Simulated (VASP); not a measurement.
# Si (P6_3/mmc) in VASP: a series of runs, part 2 of 2

VASP 6.6.1. Earlier steps stand in the parts before.

## 3. Single point, PBE (strain +0.000 along x and y, +0.080 along z)

INCAR reads:

```
  PREC = Accurate
  ENCUT = 500
  EDIFF = 1E-6
  ISMEAR = 0
  SIGMA = 0.05
  LREAL = False
  LASPH = True
  NELM = 120
  ALGO = Normal
  ISIF = 2
  LWAVE = False
  LCHARG = False
  GGA = PE
  NBANDS = 16
  GGA_COMPAT = False
```

KPOINTS reads:

```
Automatic mesh
0
Gamma
  12 12 6
```

POSCAR reads:

```
Si
1.0
    3.8512806395      0.0000000000      0.0000000000
   -1.9256403198      3.3353068709      0.0000000000
    0.0000000000      0.0000000000      6.8742245181
Si
4
Direct
    0.3333333333      0.6666666667      0.0629309399
    0.6666666667      0.3333333333      0.5629309399
    0.3333333333      0.6666666667      0.4370690601
    0.6666666667      0.3333333333      0.9370690601
```

Potentials or basis: VASP PAW PBE potentials, release 64 (Si).

Run with:

```
cat potpaw_PBE.64/Si/POTCAR > POTCAR
mpirun -np 1 vasp_std > vasp.out
```

Run time: 70 s. Hardware: 1 thread of Intel Xeon Platinum 8488C (Sapphire Rapids), shared host; peak memory 0.22 GiB.

It converged, with:

```
Free energy            : -21.3506 eV
Pressure               : -5.2 GPa
Largest force          : 0.324 eV/Å
Band gap on the k mesh : 0.54 eV, indirect (least direct gap 0.84 eV)
```

Forces on the atoms (eV/Å):
```
Si   0.000  0.000  0.324
Si   0.000  0.000  0.324
Si   0.000  0.000 -0.324
Si   0.000  0.000 -0.324
```

Stress tensor (GPa, compression positive):
```
 -1.25   0.00   0.00
  0.00  -1.25   0.00
  0.00   0.00 -13.22
```

Levels at points of the mesh, in eV from the valence-band top:
| k point | band 4 | band 5 | band 6 | band 7 | band 8 | band 9 | band 10 | band 11 | band 12 | band 13 |
| --- | --- | --- | --- | --- | --- | --- | --- | --- | --- | --- |
| (0.00, 0.00, 0.00) | -1.03 | -1.03 | -0.44 | 0.00 | 0.00 | 0.84 | 1.55 | 2.44 | 2.44 | 3.13 |
| (0.50, 0.00, 0.00) | -6.04 | -4.11 | -2.55 | -2.53 | -1.44 | 0.87 | 2.03 | 2.89 | 3.15 | 3.52 |
| (0.00, 0.00, 0.50) | -4.30 | -0.60 | -0.60 | -0.60 | -0.60 | 2.11 | 2.11 | 3.19 | 3.19 | 3.19 |
| (0.50, 0.00, 0.50) | -6.94 | -2.43 | -2.43 | -2.09 | -2.09 | 0.75 | 0.75 | 1.72 | 1.72 | 5.45 |

Caveat: the cell differs from its parent crystal (strain +0.000 along x and y, +0.080 along z).

## 4. Single point, PBE (strain +0.040 along x and y, +0.000 along z)

INCAR is that of step 3.

KPOINTS reads:

```
regular mesh
0
Gamma
  12 12 6
```

POSCAR reads:

```
Si
1.0
    4.0053318651      0.0000000000      0.0000000000
   -2.0026659326      3.4687191457      0.0000000000
    0.0000000000      0.0000000000      6.3650227019
Si
4
Direct
    0.3333333333      0.6666666667      0.0629309399
    0.6666666667      0.3333333333      0.5629309399
    0.3333333333      0.6666666667      0.4370690601
    0.6666666667      0.3333333333      0.9370690601
```

Potentials or basis: VASP PAW PBE potentials, release 64 (Si).

Run with:

```
cat potpaw_PBE.64/Si/POTCAR > POTCAR
mpirun -np 1 vasp_std > vasp.out
```

OUTCAR:

```text
PREC = Accurate
   ENCUT = 500
   EDIFF = 1E-6
   ISMEAR = 0
   LREAL = False
   LASPH = True
   NELM = 120
   ISIF = 2
   GGA = PE

 ion  position               nearest neighbor table
   1  0.333  0.667  0.063-   3 2.38   4 2.45   4 2.45   4 2.45
   2  0.667  0.333  0.563-   4 2.38   3 2.45   3 2.45   3 2.45
   3  0.333  0.667  0.437-   1 2.38   2 2.45   2 2.45   2 2.45
   4  0.667  0.333  0.937-   2 2.38   1 2.45   1 2.45   1 2.45

  LATTYP: Found a hexagonal cell.
 ALAT       =     4.0053318651
 C/A-ratio  =     1.5891374089

  Lattice vectors:

 A1 = (   4.0053318651,   0.0000000000,   0.0000000000)
 A2 = (  -2.0026659326,   3.4687191457,   0.0000000000)
 A3 = (   0.0000000000,   0.0000000000,   6.3650227019)

Analysis of symmetry for initial positions (statically):
=====================================================================
 Subroutine PRICEL returns:
 Original cell was already a primitive cell.

 Routine SETGRP: Setting up the symmetry group for a
 hexagonal supercell.

 Subroutine GETGRP returns: Found 24 space group operations
 (whereof 12 operations were pure point group operations)
[... 174 lines left out ...]
 cond. band min:       5.4828985830   @ k =   0.0000   0.0000   0.0000
 fundamental gap:      0.3825742698
 Fermi energy:         5.2944374962

 k-point     1 :       0.0000    0.0000    0.0000
  band No.  band energies     occupation
      1      -6.4555      2.00000
      2      -4.1386      2.00000
      3      -1.7564      2.00000
      4       3.5198      2.00000
      5       3.5198      2.00000
      6       4.8035      2.00000
[... 433 lines left out ...]
      3      -1.7630      2.00000
      4       0.5890      2.00000
      5       0.9315      2.00000
      6       2.4999      2.00000
[... 8 lines left out ...]
     15      11.6259      0.00000
     16      11.9174      0.00000

 [... further k-points ...]

------------------------ aborting loop because EDIFF is reached ----------------------------------------

  FORCE on cell =-STRESS in cart. coord.  units (eV):
  Direction    XX          YY          ZZ          XY          YZ          ZX
  --------------------------------------------------------------------------------------
  -------------------------------------------------------------------------------------
  Total       -4.4591210     -4.4591210     -0.5685525      0.0000000     -0.0000000      0.0000000
  in kB      -80.7890004    -80.7890004    -10.3008622      0.0000000     -0.0000000      0.0000000
  external PRESSURE =     -57.2929543 kB  Pullay stress =       0.0000000 kB

 VOLUME and BASIS-vectors are now :
 -----------------------------------------------------------------------------
  energy-cutoff  :      500.00
  volume of cell :       88.43
      direct lattice vectors                 reciprocal lattice vectors
     4.005331865  0.000000000  0.000000000     0.249667202  0.144145426  0.000000000
    -2.002665933  3.468719146  0.000000000     0.000000000  0.288290853  0.000000000
     0.000000000  0.000000000  6.365022702     0.000000000  0.000000000  0.157108631

 POSITION                                       TOTAL-FORCE (eV/Angst)
 -----------------------------------------------------------------------------------
     -0.00000      2.31248      0.40056        -0.000000      0.000000     -0.333576
      2.00267      1.15624      3.58307        -0.000000     -0.000000     -0.333576
     -0.00000      2.31248      2.78195         0.000000      0.000000      0.333576
      2.00267      1.15624      5.96447        -0.000000     -0.000000      0.333576
 -----------------------------------------------------------------------------------
    total drift:                               -0.000000      0.000000     -0.000000

  FREE ENERGIE OF THE ION-ELECTRON SYSTEM (eV)
  ---------------------------------------------------
  free  energy   TOTEN  =       -21.4723917003 eV

  energy  without entropy=      -21.4723917002  energy(sigma->0) =      -21.47239170
```

It took 63 s on 1 thread of Intel Xeon Platinum 8488C (Sapphire Rapids), shared host; peak memory 0.22 GiB.

What came out:

```
Free energy            : -21.4724 eV
Pressure               : -5.7 GPa
Largest force          : 0.334 eV/Å
Band gap on the k mesh : 0.38 eV, direct
```

Forces on the atoms (eV/Å):
```
Si   0.000  0.000 -0.334
Si   0.000  0.000 -0.334
Si   0.000  0.000  0.334
Si   0.000  0.000  0.334
```

Stress tensor (GPa, compression positive):
```
-8.08  0.00  0.00
 0.00 -8.08  0.00
 0.00  0.00 -1.03
```

Caveat: the cell differs from its parent crystal (strain +0.040 along x and y, +0.000 along z).

## 5. Summary

```csv
cell,gap on the mesh (eV),pressure (GPa),largest force (eV/Å)
"a = 4.159, b = 4.159, c = 5.856 Å, angles 90.0, 90.0, 120.0°, 4 atoms",none,-2.0,2.06
"a = 3.851, b = 3.851, c = 6.874 Å, angles 90.0, 90.0, 120.0°, 4 atoms",0.54,-5.2,0.32
"a = 4.005, b = 4.005, c = 6.365 Å, angles 90.0, 90.0, 120.0°, 4 atoms",0.38,-5.7,0.33
```

Alike in all rows: task single point; level PBE; potentials or basis VASP PAW PBE potentials, release 64 (Si); no spin polarisation; k mesh 12 × 12 × 6; cutoff (eV) 500; smearing gaussian 0.05 eV.

Caveats: forces of over 1 eV/Å act on the atoms, so gaps and moduli don't describe the material at rest (some runs).

Absolute energies hang on the potentials; compare differences alone.
